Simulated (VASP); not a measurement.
# CdSe: convergence, G0W0 on PBE

CdSe, P6_3mc (no. 186), 4 atoms in the cell. PBE, GW; PAW potentials Cd_GW, Se_GW (PBE set). VASP 6.6.1.

Wanted: quasiparticle gap at the zone centre within 0.03 eV; correction of the gap between the band edges on the mesh within 0.03 eV.

GW scheme: G0W0; Iterations: 1.

Correction of the gap between the band edges on the mesh: the quasiparticle gap less the starting one, each between the band edges on the mesh, wherever they lie.

POSCAR:
```
CdSe
1.0
    4.3000000000      0.0000000000      0.0000000000
   -2.1500000000      3.7239092363      0.0000000000
    0.0000000000      0.0000000000      7.0200000000
Cd Se
2 2
Direct
    0.6666666667      0.3333333333      0.5000000000
    0.3333333333      0.6666666667      0.0000000000
    0.6666666667      0.3333333333      0.8850000000
    0.3333333333      0.6666666667      0.3850000000
```

The series start from Grid for exchange (PRECFOCK): Normal; Response cutoff (eV): 100; Band count (at most all that the basis holds): filled + 1.5 x plane waves under ENCUTGW; Orbital cutoff (eV): 300; k mesh: 4 4 2; Frequency points: 96; Groups of k points: 1. Each series keeps the choices made before it, and each single choice may use up half of a tolerance. Times cover all steps of a run.

## Grid for exchange (PRECFOCK)

| Grid for exchange (PRECFOCK) | Quasiparticle gap at the zone centre (eV) | Correction of the gap between the band edges on the mesh (eV) | Time (s) |
|---|---|---|---|
| Normal | 1.323 | 0.643 | 229 |
| Fast | 1.321 | 0.640 | 112 |
| Low | 1.321 | 0.640 | 114 |

Chosen: Fast, the fastest of those that stay within half of the tolerance.

## Response cutoff (eV)

| Response cutoff (eV) | Quasiparticle gap at the zone centre (eV) | Correction of the gap between the band edges on the mesh (eV) | Time (s) |
|---|---|---|---|
| 50 | 1.226 | 0.545 | 47 |
| 100 | 1.321 | 0.640 | 112 |
| 150 (reference) | 1.363 | 0.682 | 278 |

Chosen: 150; the next looser run is off by more than half of the tolerance, so convergence isn't shown beyond this value.

## Band count (at most all that the basis holds)

| Band count (at most all that the basis holds) | Quasiparticle gap at the zone centre (eV) | Correction of the gap between the band edges on the mesh (eV) | Time (s) |
|---|---|---|---|
| filled + 0.15 x plane waves under ENCUTGW | 1.331 | 0.650 | 63 |
| filled + 0.4 x plane waves under ENCUTGW | 1.367 | 0.686 | 103 |
| filled + 0.8 x plane waves under ENCUTGW | 1.362 | 0.681 | 166 |
| filled + 1.5 x plane waves under ENCUTGW | 1.363 | 0.682 | 278 |
| filled + 2.0 x plane waves under ENCUTGW (reference) | 1.360 | 0.680 | 326 |

Chosen: filled + 0.4 x plane waves under ENCUTGW, the loosest value from which every tighter one stays within half of the tolerance.

## Orbital cutoff (eV)

| Orbital cutoff (eV) | Quasiparticle gap at the zone centre (eV) | Correction of the gap between the band edges on the mesh (eV) | Time (s) |
|---|---|---|---|
| 250 | 1.366 | 0.686 | 102 |
| 300 | 1.367 | 0.686 | 103 |
| 450 (reference) | 1.373 | 0.688 | 170 |

Chosen: 250.

## k mesh

| k mesh | Quasiparticle gap at the zone centre (eV) | Correction of the gap between the band edges on the mesh (eV) | Time (s) |
|---|---|---|---|
| 2 2 1 | 1.053 | 0.448 | 14 |
| 4 4 2 (reference) | 1.366 | 0.686 | 102 |

Chosen: 4 4 2; the next looser run is off by more than half of the tolerance, so convergence isn't shown beyond this value.

## Frequency points

| Frequency points | Quasiparticle gap at the zone centre (eV) | Correction of the gap between the band edges on the mesh (eV) | Time (s) |
|---|---|---|---|
| 8 | 1.604 | 0.924 | 186 |
| 16 | 1.575 | 0.895 | 341 |
| 32 | 1.487 | 0.807 | 84 |
| 64 | 1.409 | 0.729 | 121 |
| 96 | 1.366 | 0.686 | 102 |
| 144 (reference) | 1.330 | 0.650 | 123 |

Chosen: 144; the next looser run is off by more than half of the tolerance, so convergence isn't shown beyond this value.

## Groups of k points

| Groups of k points | Quasiparticle gap at the zone centre (eV) | Correction of the gap between the band edges on the mesh (eV) | Time (s) |
|---|---|---|---|
| 1 | 1.330 | 0.650 | 123 |
| 4 | 1.330 | 0.650 | 116 |

Chosen: 1; no other choice that stays within half of the tolerance saves 30 % of the time.

A joint check of all choices isn't shown.

## The input

INCAR.step1:
```
ALGO = Normal
EDIFF = 1E-8
ENCUT = 250
GGA = PE
ISMEAR = 0
LASPH = True
LCHARG = False
LREAL = False
LWAVE = True
NELM = 150
PREC = Accurate
SIGMA = 0.05
```

INCAR.step2, as INCAR.step1 but for:
```
- ALGO = Normal
- NELM = 150
+ ALGO = Exact
+ ISTART = 1
+ LOPTICS = True
+ NBANDS = 204
+ NELM = 1
```

INCAR.step3:
```
ALGO = EVGW0
ENCUT = 250
ENCUTGW = 150
GGA = PE
ISMEAR = 0
ISTART = 1
LASPH = True
LCHARG = False
LREAL = False
LWAVE = False
NBANDS = 204
NBANDSGW = 22
NELMGW = 1
NOMEGA = 144
OMEGAMAX = 20
PREC = Accurate
PRECFOCK = Fast
SIGMA = 0.05
```

KPOINTS:
```
k-points
0
Gamma
  4 4 2
```

Commands (each step's output is kept before the next begins):
```
cat potpaw_PBE.64/Cd_GW/POTCAR potpaw_PBE.64/Se_GW/POTCAR > POTCAR
cp INCAR.step1 INCAR
mpirun -np 4 vasp_std > vasp.out
cp INCAR.step2 INCAR
mpirun -np 4 vasp_std > vasp.out
cp INCAR.step3 INCAR
mpirun -np 4 vasp_std > vasp.out
```

Limits: the sum over empty states is short: their number is 0.4 times that of the plane waves under the response cutoff.

The chosen input took VASP 6.6.1 123 s on 4 cores (Intel Xeon 6975P-C (Granite Rapids)), a shared host.

## An input that fails: no orbitals written

It runs to its end, but against the unchanged starting input it is off by 0.084 eV in the quasiparticle gap at the zone centre, 0.084 eV in the correction of the gap between the band edges on the mesh.

Changes against the starting input:
```
(step 2)
- LWAVE = True
+ LWAVE = False
```
